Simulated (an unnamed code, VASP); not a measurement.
# Cross-check of AcBr3 between VASP and the unnamed code, part 3 of 3

One calculation is typed for both programs; each brings its own data sets. How far apart do they land? The cell is taken from a series of runs on this material, whose earlier steps may have relaxed, scaled, displaced or heated it; both programs get it as it stands.

VASP 6.6.1 and the unnamed code.

So far: The structure; the unnamed code: zone-centre phonons, PBEsol; VASP: zone-centre phonons, PBEsol.

**3. VASP: zone-centre phonons, PBEsol (continued)**

Level of this step: PBEsol; plane waves and PAW (Ac, Br) (VASP).

Numbers of over 12 decimals in the logs are rounded to 6 here.

OUTCAR, selected parts (step 3):

```text
NELECT = 64.32

 ion  position               nearest neighbor table
   1  0.333  0.667  0.250-   8 3.17   8 3.17   4 3.17   4 3.17   6 3.17   6 3.17   7 3.19   5 3.19
                             3 3.19
   2  0.667  0.333  0.750-   5 3.17   5 3.17   7 3.17   7 3.17   3 3.17   3 3.17   4 3.19   8 3.19
                             6 3.19
   3  0.387  0.301  0.250-   2 3.17   2 3.17   1 3.19
   4  0.086  0.387  0.750-   1 3.17   1 3.17   2 3.19
   5  0.699  0.086  0.250-   2 3.17   2 3.17   1 3.19
   6  0.613  0.699  0.750-   1 3.17   1 3.17   2 3.19
   7  0.914  0.613  0.250-   2 3.17   2 3.17   1 3.19
   8  0.301  0.914  0.750-   1 3.17   1 3.17   2 3.19

  LATTYP: Found a hexagonal cell.
 ALAT       =     8.0699999951
 C/A-ratio  =     0.5811648083

 Subroutine GETGRP returns: Found 12 space group operations
 (whereof  6 operations were pure point group operations)

The static configuration has the point symmetry S_6 .
 The point group associated with its full space group is C_6h.

 Found     40 irreducible k-points:

   k-points           NKPTS =     40   k-points in BZ     NKDIM =     40   number of bands    NBANDS=     40

   dimension x,y,z NGX =    60 NGY =   60 NGZ =   36
   dimension x,y,z NGXF=   120 NGYF=  120 NGZF=   72

   ENCUT  =  500.0 eV  36.75 Ry    6.06 a.u.  14.71 14.71  8.55*2*pi/ulx,y,z

 k-points in reciprocal lattice and weights: Automatic mesh
   0.00000000  0.00000000  0.00000000       0.003
   0.16666667  0.00000000  0.00000000       0.021
   0.33333333 -0.00000000  0.00000000       0.021
   0.50000000 -0.00000000  0.00000000       0.010
   0.16666667  0.16666667  0.00000000       0.021
   0.33333333  0.16666667  0.00000000       0.021
  -0.33333333  0.50000000  0.00000000       0.021
   0.33333333  0.33333333  0.00000000       0.007
   0.00000000  0.00000000  0.12500000       0.007
[...]
-0.33333333  0.50000000  0.50000000       0.021
   0.33333333  0.33333333  0.50000000       0.007

 average (electrostatic) potential at core
       1 -74.1322       2 -74.1322       3 -62.6185       4 -62.6185       5 -62.6185
       6 -62.6185       7 -62.6185       8 -62.6185

 Eigenvectors and eigenvalues of the dynamical matrix
 ----------------------------------------------------

   1 f  =    4.077978 THz    25.622690 2PiTHz  136.026694 cm-1    16.865153 meV
             X         Y         Z           dx          dy          dz
     -0.000000  4.659217  1.172500     0.000000    0.000000   -0.000000
      4.035000  2.329608  3.517500     0.000000    0.000000   -0.000000
      1.906925  2.104193  1.172500     0.391437   -0.115946   -0.000000
     -0.868822  2.703542  3.517500    -0.296131   -0.281022   -0.000000
      5.294253  0.599349  1.172500    -0.095306    0.396968   -0.000000
      2.128075  4.884632  3.517500     0.391437   -0.115946    0.000000
      4.903822  4.285283  1.172500    -0.296131   -0.281022    0.000000
     -1.259253  6.389476  3.517500    -0.095306    0.396968    0.000000

   2 f  =    3.957955 THz    24.868562 2PiTHz  132.023156 cm-1    16.368778 meV
             X         Y         Z           dx          dy          dz
     -0.000000  4.659217  1.172500    -0.000000   -0.000000   -0.274201
      4.035000  2.329608  3.517500     0.000000    0.000000    0.274201
      1.906925  2.104193  1.172500    -0.000000    0.000000   -0.376304
     -0.868822  2.703542  3.517500    -0.000000    0.000000    0.376304
      5.294253  0.599349  1.172500     0.000000    0.000000   -0.376304
      2.128075  4.884632  3.517500     0.000000   -0.000000    0.376304
      4.903822  4.285283  1.172500     0.000000    0.000000   -0.376304
     -1.259253  6.389476  3.517500    -0.000000   -0.000000    0.376304

   3 f  =    3.737068 THz    23.480693 2PiTHz  124.655181 cm-1    15.455266 meV
             X         Y         Z           dx          dy          dz
     -0.000000  4.659217  1.172500    -0.109930   -0.064656    0.000000
      4.035000  2.329608  3.517500     0.109930    0.064656   -0.000000
      1.906925  2.104193  1.172500    -0.131844    0.130866    0.000000
     -0.868822  2.703542  3.517500    -0.374780    0.042008    0.000000
      5.294253  0.599349  1.172500     0.271182    0.483179    0.000000
      2.128075  4.884632  3.517500     0.131844   -0.130866   -0.000000
      4.903822  4.285283  1.172500     0.374780   -0.042008    0.000000
     -1.259253  6.389476  3.517500    -0.271182   -0.483179   -0.000000

   4 f  =    3.737068 THz    23.480693 2PiTHz  124.655181 cm-1    15.455266 meV
             X         Y         Z           dx          dy          dz
     -0.000000  4.659217  1.172500    -0.064656    0.109930    0.000000
      4.035000  2.329608  3.517500     0.064656   -0.109930    0.000000
      1.906925  2.104193  1.172500     0.250492   -0.474589    0.000000
     -0.868822  2.703542  3.517500    -0.423366   -0.032035    0.000000
      5.294253  0.599349  1.172500    -0.101821   -0.071563   -0.000000
      2.128075  4.884632  3.517500    -0.250492    0.474589   -0.000000
      4.903822  4.285283  1.172500     0.423366    0.032035   -0.000000
     -1.259253  6.389476  3.517500     0.101821    0.071563    0.000000

   5 f  =    3.519982 THz    22.116700 2PiTHz  117.413964 cm-1    14.557470 meV
             X         Y         Z           dx          dy          dz
     -0.000000  4.659217  1.172500     0.000000    0.000000    0.000000
      4.035000  2.329608  3.517500    -0.000000   -0.000000    0.000000
      1.906925  2.104193  1.172500    -0.403183   -0.064109   -0.000000
     -0.868822  2.703542  3.517500    -0.146071   -0.381221    0.000000
      5.294253  0.599349  1.172500     0.257112   -0.317112   -0.000000
      2.128075  4.884632  3.517500     0.403183    0.064109   -0.000000
      4.903822  4.285283  1.172500     0.146071    0.381221    0.000000
     -1.259253  6.389476  3.517500    -0.257112    0.317112   -0.000000

   6 f  =    3.486044 THz    21.903458 2PiTHz  116.281899 cm-1    14.417112 meV
             X         Y         Z           dx          dy          dz
     -0.000000  4.659217  1.172500    -0.173319   -0.183970    0.000000
      4.035000  2.329608  3.517500    -0.173319   -0.183970    0.000000
      1.906925  2.104193  1.172500     0.286340   -0.195505    0.000000
     -0.868822  2.703542  3.517500     0.261414    0.416927   -0.000000
      5.294253  0.599349  1.172500    -0.256505    0.089125    0.000000
      2.128075  4.884632  3.517500     0.286340   -0.195505    0.000000
      4.903822  4.285283  1.172500     0.261414    0.416927   -0.000000
     -1.259253  6.389476  3.517500    -0.256505    0.089125   -0.000000

   7 f  =    3.486044 THz    21.903458 2PiTHz  116.281899 cm-1    14.417112 meV
             X         Y         Z           dx          dy          dz
     -0.000000  4.659217  1.172500    -0.183970    0.173319   -0.000000
      4.035000  2.329608  3.517500    -0.183970    0.173319   -0.000000
      1.906925  2.104193  1.172500     0.402536    0.092174    0.000000
     -0.868822  2.703542  3.517500    -0.209896    0.067248    0.000000
      5.294253  0.599349  1.172500     0.117906   -0.450670    0.000000
      2.128075  4.884632  3.517500     0.402536    0.092174   -0.000000
      4.903822  4.285283  1.172500    -0.209896    0.067248   -0.000000
     -1.259253  6.389476  3.517500     0.117906   -0.450670   -0.000000

   8 f  =    3.345408 THz    21.019818 2PiTHz  111.590798 cm-1    13.835489 meV
             X         Y         Z           dx          dy          dz
     -0.000000  4.659217  1.172500    -0.388914   -0.161816   -0.000000
      4.035000  2.329608  3.517500     0.388914    0.161816   -0.000000
      1.906925  2.104193  1.172500    -0.291349   -0.208746   -0.000000
     -0.868822  2.703542  3.517500     0.066790    0.418807   -0.000000
      5.294253  0.599349  1.172500     0.002849   -0.119304    0.000000
      2.128075  4.884632  3.517500     0.291349    0.208746    0.000000
      4.903822  4.285283  1.172500    -0.066790   -0.418807    0.000000
     -1.259253  6.389476  3.517500    -0.002849    0.119304   -0.000000

   9 f  =    3.345408 THz    21.019818 2PiTHz  111.590798 cm-1    13.835489 meV
             X         Y         Z           dx          dy          dz
     -0.000000  4.659217  1.172500     0.161816   -0.388914   -0.000000
      4.035000  2.329608  3.517500    -0.161816    0.388914   -0.000000
      1.906925  2.104193  1.172500     0.289159    0.054489   -0.000000
     -0.868822  2.703542  3.517500    -0.079097    0.170070   -0.000000
      5.294253  0.599349  1.172500     0.378601   -0.239709    0.000000
      2.128075  4.884632  3.517500    -0.289159   -0.054489    0.000000
      4.903822  4.285283  1.172500     0.079097   -0.170070    0.000000
     -1.259253  6.389476  3.517500    -0.378601    0.239709   -0.000000

  10 f  =    3.320866 THz    20.865616 2PiTHz  110.772165 cm-1    13.733992 meV
             X         Y         Z           dx          dy          dz
     -0.000000  4.659217  1.172500    -0.000000    0.000000    0.000000
      4.035000  2.329608  3.517500    -0.000000   -0.000000    0.000000
      1.906925  2.104193  1.172500    -0.000000    0.000000   -0.488771
     -0.868822  2.703542  3.517500    -0.000000   -0.000000   -0.510519
      5.294253  0.599349  1.172500    -0.000000    0.000000   -0.021748
      2.128075  4.884632  3.517500     0.000000    0.000000    0.488771
      4.903822  4.285283  1.172500    -0.000000    0.000000    0.510519
     -1.259253  6.389476  3.517500     0.000000   -0.000000    0.021748

  11 f  =    3.320866 THz    20.865616 2PiTHz  110.772165 cm-1    13.733992 meV
             X         Y         Z           dx          dy          dz
     -0.000000  4.659217  1.172500     0.000000    0.000000    0.000000
      4.035000  2.329608  3.517500     0.000000   -0.000000    0.000000
      1.906925  2.104193  1.172500    -0.000000   -0.000000   -0.307305
     -0.868822  2.703542  3.517500     0.000000   -0.000000    0.269636
    [... 145 further lines ...]
      4.903822  4.285283  1.172500     0.102060    0.274375    0.000000
     -1.259253  6.389476  3.517500     0.101936    0.273960    0.000000

 ELASTIC MODULI CONTR FROM IONIC RELAXATION (kBar)
 Direction    XX          YY          ZZ          XY          YZ          ZX
 --------------------------------------------------------------------------------
 XX        -238.6001    -98.9729   -168.6676      0.2768     -0.0000      0.0000
 YY         -98.9729   -238.6001   -168.6676      0.2768      0.0000     -0.0000
 ZZ        -168.6676   -168.6676   -174.0861      0.2716      0.0000      0.0000
 XY           0.2768      0.2768      0.2716    -69.8141     -0.0000     -0.0000
 YZ          -0.0000      0.0000      0.0000     -0.0000    -44.1514     -0.1859
 ZX           0.0000     -0.0000      0.0000     -0.0000     -0.1859    -48.5199
 --------------------------------------------------------------------------------
```

The cell is charged against a uniform background.

**4. Side by side**

Known differences besides the potentials themselves: the cutoff is 590 eV in the unnamed code and 500 eV in VASP; the unnamed code makes its cores anew for this functional, VASP keeps those of its PBE data sets. Total energies have different zeros and are not compared.

Compared:

```
                    quantity  unnamed  VASP  difference
  optical mode 1 to 2 (cm⁻¹)    34.1   35.0        -0.9
       optical mode 3 (cm⁻¹)    56.5   56.5     +0.08 %
       optical mode 4 (cm⁻¹)    68.0   68.5     -0.69 %
  optical mode 5 to 6 (cm⁻¹)    96.7   96.9     -0.20 %
  optical mode 7 to 8 (cm⁻¹)    99.5   99.9     -0.33 %
       optical mode 9 (cm⁻¹)   102.3  102.5     -0.23 %
      optical mode 10 (cm⁻¹)   105.2  105.5     -0.22 %
optical mode 11 to 12 (cm⁻¹)   110.3  110.8     -0.41 %
optical mode 13 to 14 (cm⁻¹)   111.3  111.6     -0.24 %
optical mode 15 to 16 (cm⁻¹)   115.9  116.3     -0.31 %
      optical mode 17 (cm⁻¹)   117.0  117.4     -0.31 %
optical mode 18 to 19 (cm⁻¹)   124.3  124.7     -0.29 %
      optical mode 20 (cm⁻¹)   131.4  132.0     -0.46 %
      optical mode 21 (cm⁻¹)   135.8  136.0     -0.19 %
```

Modes are paired by rising frequency, not by their patterns, so a pair may set unlike modes beside each other; they are those without the splitting of longitudinal modes. The cell carries a charge of -0.32 e against a uniform background, so its pressure also hangs on how the neutralising background is counted, and in a defect's cell a gap may be the spacing between its levels.

**5. Outcome**

```json
{
  "r.m.s. difference of the optical zone-centre modes, each program's sorted by frequency (zone-centre phonons, PBEsol)": "0.43 cm⁻¹",
  "difference in optical mode 4 (zone-centre phonons, PBEsol)": "-0.7 %"
}
```

**Reading.** The r.m.s. difference of the optical zone-centre modes, each program's sorted by frequency is 0.43 cm⁻¹ (zone-centre phonons, PBEsol). The data sets hold unlike numbers of valence electrons (84.32 in the unnamed code and 64.32 in VASP), so part of the differences may come from the potentials. Among the rows given in per cent, the largest difference of the zone-centre phonons, PBEsol pair is in optical mode 4, -0.7 %. How closely two codes agree says nothing of how well the functional describes the real material.

Wall times of the underlying runs (DFPT phonons, PBEsol, AcBr3, 8 atoms, charge -0.32, k-mesh 6×6×8), on shared hosts:

| program | cutoff | hardware | wall time |
| --- | --- | --- | --- |
| VASP | 500 eV | 2 MPI ranks of Intel Xeon Platinum 8488C (Sapphire Rapids) | not given |
| unnamed code | 590 eV | 4 threads of Arm Neoverse V2 | 7.4 min |

[Lines on the potential files, build, host, timing and source positions are cut from VASP's logs without a mark.]

[Logs are printed without paths, hosts, clocks, repeated set-up lines and the standing remarks that a program may print on its own settings, such as how far it seeks lower states.]

[Hosts, paths, dates, database ids (printed as entryN), source tags and the programs' standing remarks are cut or masked in the printed files.]

[VASP runs that did not converge can be left out without a line of their own.]
